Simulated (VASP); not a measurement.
# Li3Rh (Fm-3m) in VASP: a series of runs

The runs below take Li3Rh through single point, with PBEsol, r2SCAN.

All numbers are computed with VASP 6.6.1; they aren't measurements. Logs are shortened: lines on timing, memory, paths and dates and some standing lists are left out, and cuts for length are marked.

**1. The cell of the first run**

The structure is cubic, space group Fm-3m (No. 225). The conventional cell has a = 6.003 Å, b = 6.003 Å, c = 6.003 Å, α = 90.00°, β = 90.00°, γ = 90.00°. Li (site symmetry -43m) is surrounded by 4 Li at 2.60 Å and 4 Rh at 2.60 Å. Around Li (site symmetry m-3m) lie 8 Li at 2.60 Å. Rh (site symmetry m-3m) is surrounded by 8 Li at 2.60 Å.

The cell comes from a database or a generator and needn't be the stable form of this composition.

**2. Single point, PBEsol (strained and moved within the space group)**

File INCAR:

```
SYSTEM = Li3Rh
ALGO     = Normal         ! electronic algorithm
EDIFF    = 1E-6           ! SCF threshold, eV
ENCUT    = 520            ! plane-wave cutoff, eV
GGA      = PS             ! functional
ISIF     = 2              ! what is computed and relaxed
ISMEAR   = 0              ! smearing method
LASPH    = .True.         ! aspherical terms in the spheres
LCHARG   = .False.        ! write CHGCAR
LREAL    = .False.        ! projectors in reciprocal space
LWAVE    = .False.        ! write WAVECAR
NBANDS   = 20             ! bands
NELM     = 100            ! most SCF steps
PREC     = Accurate       ! precision mode
SIGMA    = 0.1            ! smearing width, eV
```

File KPOINTS:

```
k-points
0
Gamma
  12 12 12
  0 0 0
```

File POSCAR:

```
Li3Rh
1.0
    0.0000000000      3.0013562168      3.0013562168
    3.0013562168      0.0000000000      3.0013562168
    3.0013562168      3.0013562168      0.0000000000
Li Rh
3 1
Direct
    0.2500000000      0.2500000000      0.2500000000
    0.7500000000      0.7500000000      0.7500000000
    0.5000000000      0.5000000000      0.5000000000
    0.0000000000      0.0000000000      0.0000000000
```

Potentials or basis: VASP PAW PBE potentials, release 64 (Li_sv, Rh_pv).

On the command line:

```console
$ cat potpaw_PBE.64/Li_sv/POTCAR potpaw_PBE.64/Rh_pv/POTCAR > POTCAR
$ mpirun -np 1 vasp_std > vasp.out
```

OUTCAR:

```text
SYSTEM = Li3Rh
   EDIFF = 1E-6
   ENCUT = 520
   GGA = PS
   ISIF = 2
   ISMEAR = 0
   LASPH = .True.
   LREAL = .False.
   NELM = 100
   PREC = Accurate

 ion  position               nearest neighbor table
   1  0.250  0.250  0.250-   3 2.60   4 2.60   4 2.60   4 2.60   4 2.60   3 2.60   3 2.60   3 2.60

   2  0.750  0.750  0.750-   3 2.60   4 2.60   3 2.60   3 2.60   3 2.60   4 2.60   4 2.60   4 2.60

   3  0.500  0.500  0.500-   1 2.60   2 2.60   1 2.60   1 2.60   1 2.60   2 2.60   2 2.60   2 2.60

   4  0.000  0.000  0.000-   1 2.60   2 2.60   2 2.60   2 2.60   2 2.60   1 2.60   1 2.60   1 2.60

  LATTYP: Found a face centered cubic cell.
 ALAT       =     6.0027124336

  Lattice vectors:

 A1 = (   0.0000000000,   3.0013562168,   3.0013562168)
 A2 = (   3.0013562168,   0.0000000000,   3.0013562168)
 A3 = (   3.0013562168,   3.0013562168,   0.0000000000)

Analysis of symmetry for initial positions (statically):
=====================================================================
 Subroutine PRICEL returns:
 Original cell was already a primitive cell.

 Routine SETGRP: Setting up the symmetry group for a
 face centered cubic supercell.

 Subroutine GETGRP returns: Found 48 space group operations
 (whereof 48 operations were pure point group operations)
 out of a pool of 48 trial point group operations.

The static configuration has the point symmetry O_h .

Analysis of symmetry for dynamics (positions and initial velocities):
=====================================================================
 Subroutine PRICEL returns:
 Original cell was already a primitive cell.

 Routine SETGRP: Setting up the symmetry group for a
 face centered cubic supercell.

 Subroutine GETGRP returns: Found 48 space group operations
 (whereof 48 operations were pure point group operations)
 out of a pool of 48 trial point group operations.

The dynamic configuration has the point symmetry O_h .

 Subroutine INISYM returns: Found 48 space group operations
 (whereof 48 operations are pure point group operations),
 and found     1 'primitive' translations

----------------------------------------------------------------------------------------

                                     Primitive cell

  volume of cell :      54.0733

  direct lattice vectors                    reciprocal lattice vectors
     0.000000000  3.001356217  3.001356217    -0.166591355  0.166591355  0.166591355
     3.001356217  0.000000000  3.001356217     0.166591355 -0.166591355  0.166591355
     3.001356217  3.001356217  0.000000000     0.166591355  0.166591355 -0.166591355

  length of vectors
     4.244558667  4.244558667  4.244558667     0.288544692  0.288544692  0.288544692

  position of ions in fractional coordinates (direct lattice)
     0.250000000  0.250000000  0.250000000
     0.750000000  0.750000000  0.750000000
     0.500000000  0.500000000  0.500000000
     0.000000000  0.000000000  0.000000000

  ion indices of the primitive-cell ions
   primitive index   ion index
                 1           1
                 2           2
                 3           3
                 4           4

----------------------------------------------------------------------------------------

 KPOINTS: k-points

Automatic generation of k-mesh.
 Grid dimensions read from file:
 generate k-points for:   12   12   12

 Generating k-lattice:

  Cartesian coordinates                     Fractional coordinates (reciprocal lattice)
    -0.013882613  0.013882613  0.013882613     0.083333333  0.000000000  0.000000000
     0.013882613 -0.013882613  0.013882613     0.000000000  0.083333333  0.000000000
     0.013882613  0.013882613 -0.013882613     0.000000000  0.000000000  0.083333333

  Length of vectors
     0.024045391  0.024045391  0.024045391

  Shift w.r.t. Gamma in fractional coordinates (k-lattice)
     0.000000000  0.000000000  0.000000000

 Subroutine IBZKPT returns following result:
 ===========================================

 Found     72 irreducible k-points:

 Following reciprocal coordinates:
            Coordinates               Weight
  0.000000  0.000000  0.000000      1.000000
  0.083333  0.000000  0.000000      8.000000
  0.166667  0.000000  0.000000      8.000000
  0.250000  0.000000  0.000000      8.000000
  0.333333  0.000000  0.000000      8.000000
  0.416667  0.000000  0.000000      8.000000
[... 16 lines left out ...]
  0.500000  0.166667  0.000000     24.000000
 -0.416667  0.166667  0.000000     24.000000
 [... further k-points ...]
   k-points           NKPTS =     72   k-points in BZ     NKDIM =     72   number of bands    NBANDS=     20
   number of dos      NEDOS =    301   number of ions     NIONS =      4
   total plane-waves  NPLWV =  32768
   dimension x,y,z NGX =    32 NGY =   32 NGZ =   32
   dimension x,y,z NGXF=    64 NGYF=   64 NGZF=   64
   ions per type =               3   1
   NGX,Y,Z   is equivalent  to a cutoff of  12.53, 12.53, 12.53 a.u.
   NGXF,Y,Z  is equivalent  to a cutoff of  25.07, 25.07, 25.07 a.u.
 SYSTEM =  Li3Rh
   PREC   = accura    normal or accurate (medium, high low for compatibility)
   ISTART =      0    job   : 0-new  1-cont  2-samecut
   ICHARG =      2    charge: 1-file 2-atom 10-const
   ISPIN  =      1    spin polarized calculation?
   LNONCOLLINEAR =      F non collinear calculations
   LSORBIT =      F    spin-orbit coupling
   LASPH  =      T    aspherical Exc in radial PAW
   ENCUT  =  520.0 eV  38.22 Ry    6.18 a.u.   7.89  7.89  7.89*2*pi/ulx,y,z
   NELM   =    100;   NELMIN=  2; NELMDL= -5     # of ELM steps
   EDIFF  = 0.1E-05   stopping-criterion for ELM
   LREAL  =      F    real-space projection
   EDIFFG = 0.1E-04   stopping-criterion for IOM
   NSW    =      0    number of steps for IOM
   IBRION =     -1    ionic relax: 0-MD 1-quasi-New 2-CG
   NFREE  =      0    steps in history (QN), initial steepest desc. (CG)
   ISIF   =      2    stress and relaxation
   ISYM   =      2    0-nonsym 1-usesym 2-fastsym
   POTIM  = 0.5000    time-step for ionic-motion
   TEBEG  =    0.0;   TEEND  =   0.0 temperature during run
   PSTRESS=    0.0 pullay stress
   NELECT =      24.0000    total number of electrons
   NUPDOWN=      -1.0000    fix difference up-down
   EMIN   =  10.00;   EMAX   =-10.00  energy-range for DOS
   EFERMI =   0.00;   METHOD = LEGACY
   ISMEAR =     0;   SIGMA  =   0.10  broadening in eV -4-tet -1-fermi 0-gaus
   EFERMI_NEDOS =   21; number of points for ismear=-14 and -15
   IALGO  =     38    algorithm
   IMIX   =      4    mixing-type and parameters
     AMIX     =   0.40;   BMIX     =  1.00
     AMIX_MAG =   1.60;   BMIX_MAG =  1.00
  volume/ion in A,a.u.               =      13.52        91.23
  Fermi-wavevector in a.u.,A,eV,Ry     =   1.248776  2.359844 21.217473  1.559440
  Thomas-Fermi vector in A             =   2.382847
   LORBIT       =      0    0 simple, 1 ext, 2 COOP (PROOUT), +10 PAW based schemes
   GGA     = PS    functional components
   LHFCALC =     F    Hartree Fock is set to
   AEXX    =    0.0000 exact exchange contribution
   IVDW    =     0    specifies the selected vdW correction
   LEPSILON=     F    determine dielectric tensor
   LRPA    =     F    only Hartree local field effects (RPA)
 non-spin polarized calculation
 Gauss-broadening in eV      SIGMA  =   0.10
  energy-cutoff  :      520.00
  volume of cell :       54.07
 maximum number of plane-waves:      1475
   NGX = 15   NGY = 15   NGZ = 15

 number of electron      24.0000019 magnetization

 Free energy of the ion-electron system (eV)
  ---------------------------------------------------
  ext. energy  EPLUGINS =         0.00000000
  ---------------------------------------------------
  free energy    TOTEN  =       -13.92436048 eV

  energy without entropy =      -13.92063585  energy(sigma->0) =      -13.92249816

 E-fermi :   3.4266     XC(G=0):  -9.7075

 val. band max:        3.4245243284   @ k =   0.5000   0.0833   0.0000
 cond. band min:       3.4658015866   @ k =  -0.2500   0.5000   0.2500
 fundamental gap:      0.0412772582
 Fermi energy:         3.4265547581

 k-point     1 :       0.0000    0.0000    0.0000
  band No.  band energies     occupation
      1     -41.3148      2.00000
      2     -41.1497      2.00000
      3     -41.1497      2.00000
      4     -41.1497      2.00000
      5     -40.6997      2.00000
      6     -40.6766      2.00000
[... 12 lines left out ...]
     19      12.3871      0.00000
     20      12.3871      0.00000

 k-point     2 :       0.0833    0.0000    0.0000
  band No.  band energies     occupation
      1     -41.3151      2.00000
      2     -41.1508      2.00000
      3     -41.1498      2.00000
      4     -41.1498      2.00000
      5     -40.6980      2.00000
      6     -40.6769      2.00000
[... 12 lines left out ...]
     19      12.3308      0.00000
     20      12.3308      0.00000

 k-point     3 :       0.1667    0.0000    0.0000
  band No.  band energies     occupation
      1     -41.3158      2.00000
      2     -41.1537      2.00000
      3     -41.1499      2.00000
      4     -41.1499      2.00000
      5     -40.6937      2.00000
      6     -40.6777      2.00000
[... 12 lines left out ...]
     19      12.5907      0.00000
     20      12.5907      0.00000

 k-point     4 :       0.2500    0.0000    0.0000
  band No.  band energies     occupation
      1     -41.3168      2.00000
      2     -41.1578      2.00000
      3     -41.1500      2.00000
      4     -41.1500      2.00000
      5     -40.6896      2.00000
      6     -40.6773      2.00000
[... 12 lines left out ...]
     19      13.3143      0.00000
     20      13.3143      0.00000

 k-point     5 :       0.3333    0.0000    0.0000
  band No.  band energies     occupation
      1     -41.3176      2.00000
      2     -41.1619      2.00000
      3     -41.1502      2.00000
      4     -41.1502      2.00000
      5     -40.6889      2.00000
      6     -40.6735      2.00000
[... 12 lines left out ...]
     19      14.3020      0.00000
     20      14.3273      0.00000

 k-point     6 :       0.4167    0.0000    0.0000
  band No.  band energies     occupation
      1     -41.3181      2.00000
      2     -41.1649      2.00000
      3     -41.1503      2.00000
      4     -41.1503      2.00000
      5     -40.6899      2.00000
      6     -40.6693      2.00000
[... 12 lines left out ...]
     19      14.2094      0.00000
     20      15.5261      0.00000

 k-point     7 :       0.5000    0.0000    0.0000
  band No.  band energies     occupation
      1     -41.3183      2.00000
      2     -41.1660      2.00000
      3     -41.1503      2.00000
      4     -41.1503      2.00000
      5     -40.6904      2.00000
      6     -40.6676      2.00000
[... 12 lines left out ...]
     19      14.1609      0.00000
     20      16.4798      0.00000
[... 277 lines left out ...]
 k-point    20 :       0.2500    0.1667    0.0000
  band No.  band energies     occupation
      1     -41.3159      2.00000
      2     -41.1586      2.00000
      3     -41.1505      2.00000
      4     -41.1502      2.00000
      5     -40.6866      2.00000
      6     -40.6798      2.00000
[... 12 lines left out ...]
     19      12.2162      0.00000
     20      15.1119      0.00000

 k-point    21 :       0.3333    0.1667    0.0000
  band No.  band energies     occupation
      1     -41.3160      2.00000
      2     -41.1621      2.00000
      3     -41.1516      2.00000
      4     -41.1504      2.00000
      5     -40.6840      2.00000
      6     -40.6781      2.00000
[... 12 lines left out ...]
     19      12.6956      0.00000
     20      15.3923      0.00000

 k-point    22 :       0.4167    0.1667    0.0000
  band No.  band energies     occupation
      1     -41.3161      2.00000
      2     -41.1647      2.00000
      3     -41.1531      2.00000
      4     -41.1505      2.00000
      5     -40.6847      2.00000
      6     -40.6736      2.00000
[... 12 lines left out ...]
     19      13.1875      0.00000
     20      15.4508      0.00000

 k-point    23 :       0.5000    0.1667    0.0000
  band No.  band energies     occupation
      1     -41.3161      2.00000
      2     -41.1659      2.00000
      3     -41.1545      2.00000
      4     -41.1505      2.00000
      5     -40.6854      2.00000
      6     -40.6705      2.00000
[... 12 lines left out ...]
     19      13.6349      0.00000
     20      15.6072      0.00000

 k-point    24 :      -0.4167    0.1667    0.0000
  band No.  band energies     occupation
      1     -41.3163      2.00000
      2     -41.1654      2.00000
      3     -41.1554      2.00000
      4     -41.1504      2.00000
      5     -40.6854      2.00000
      6     -40.6704      2.00000
[... 12 lines left out ...]
     19      13.9951      0.00000
     20      15.1008      0.00000

 [... further k-points ...]
[... 5 lines left out ...]
  --------------------------------------------------------------------------------------
  -------------------------------------------------------------------------------------
  Total       -0.4204781     -0.4204781     -0.4204781     -0.0000000     -0.0000000     -0.0000000
  in kB      -12.4586605    -12.4586605    -12.4586605     -0.0000000     -0.0000000     -0.0000000
  external PRESSURE =     -12.4586605 kB  Pullay stress =       0.0000000 kB

 VOLUME and BASIS-vectors are now :
 -----------------------------------------------------------------------------
  energy-cutoff  :      520.00
  volume of cell :       54.07
      direct lattice vectors                 reciprocal lattice vectors
     0.000000000  3.001356217  3.001356217    -0.166591355  0.166591355  0.166591355
     3.001356217  0.000000000  3.001356217     0.166591355 -0.166591355  0.166591355
     3.001356217  3.001356217  0.000000000     0.166591355  0.166591355 -0.166591355

 POSITION                                       TOTAL-FORCE (eV/Angst)
 -----------------------------------------------------------------------------------
      1.50068      1.50068      1.50068        -0.000000     -0.000000      0.000000
      4.50203      4.50203      4.50203         0.000000      0.000000     -0.000000
      3.00136      3.00136      3.00136        -0.000000      0.000000     -0.000000
      0.00000      0.00000      0.00000        -0.000000      0.000000     -0.000000
 -----------------------------------------------------------------------------------
    total drift:                                0.000000     -0.000000      0.000000

  FREE ENERGIE OF THE ION-ELECTRON SYSTEM (eV)
  ---------------------------------------------------
  free  energy   TOTEN  =       -13.9243604774 eV

  energy  without entropy=      -13.9206358508  energy(sigma->0) =      -13.92249816
```

Run time: 47 s. Hardware: 1 thread of Intel Xeon Platinum 8488C (Sapphire Rapids), shared host; peak memory 0.21 GiB.

What came out:

```
Free energy            : -13.9244 eV
Band gap on the k mesh : none (metal or under the smearing width)
```

Caveat: the cutoff is under 1.25 times the usual one of these potentials, so pressure, stress and relaxed cells hold a basis-set (Pulay) error; the PAW data sets were made with another functional, which shifts forces and pressure a little.

**3. Single point, PBEsol (strained and moved within the space group)**

File INCAR:

```
SYSTEM = Li3Rh
PREC = Accurate
ENCUT = 520
EDIFF = 1E-6
ISMEAR = 0
SIGMA = 0.1
LREAL = .FALSE.
LASPH = .TRUE.
NELM = 100
ALGO = Normal
ISIF = 2
LWAVE = .FALSE.
LCHARG = .FALSE.
GGA = PS
NBANDS = 20
```

File KPOINTS:

```
regular mesh
0
G
  12 12 12
  0 0 0
```

File POSCAR:

```
Li3Rh
1.0
    0.0000000000      2.9476311981      2.9476311981
    2.9476311981      0.0000000000      2.9476311981
    2.9476311981      2.9476311981      0.0000000000
Li Rh
3 1
Direct
    0.2500000000      0.2500000000      0.2500000000
    0.7500000000      0.7500000000      0.7500000000
    0.5000000000      0.5000000000      0.5000000000
    0.0000000000      0.0000000000      0.0000000000
```

Potentials or basis: VASP PAW PBE potentials, release 64 (Li_sv, Rh_pv).

On the command line:

```console
$ cat potpaw_PBE.64/Li_sv/POTCAR potpaw_PBE.64/Rh_pv/POTCAR > POTCAR
$ mpirun -np 1 vasp_std > vasp.out
```

It took 56 s on 1 thread of Intel Xeon Platinum 8488C (Sapphire Rapids), shared host; peak memory 0.21 GiB.

It converged, with:

| Item | Value |
| --- | --- |
| Free energy | -13.9206 eV |
| Band gap on the k mesh | none (metal or under the smearing width) |

Levels at points of the mesh, in eV from the Fermi level:
| k point | band 9 | band 10 | band 11 | band 12 | band 13 | band 14 | band 15 | band 16 |
| --- | --- | --- | --- | --- | --- | --- | --- | --- |
| (0.00, 0.00, 0.00) | -1.52 | -1.52 | -0.74 | -0.74 | 5.74 | 5.74 | 5.74 | 8.19 |
| (0.50, 0.00, 0.00) | -1.53 | -0.96 | -0.50 | -0.50 | -0.05 | 4.91 | 4.91 | 6.63 |
| (0.50, 0.50, 0.00) | -0.46 | -0.46 | -0.42 | -0.10 | 0.49 | 1.23 | 1.23 | 7.16 |

Caveat: the cutoff is under 1.25 times the usual one of these potentials, so pressure, stress and relaxed cells hold a basis-set (Pulay) error; the PAW data sets were made with another functional, which shifts forces and pressure a little.

[end of part 1 of 2]
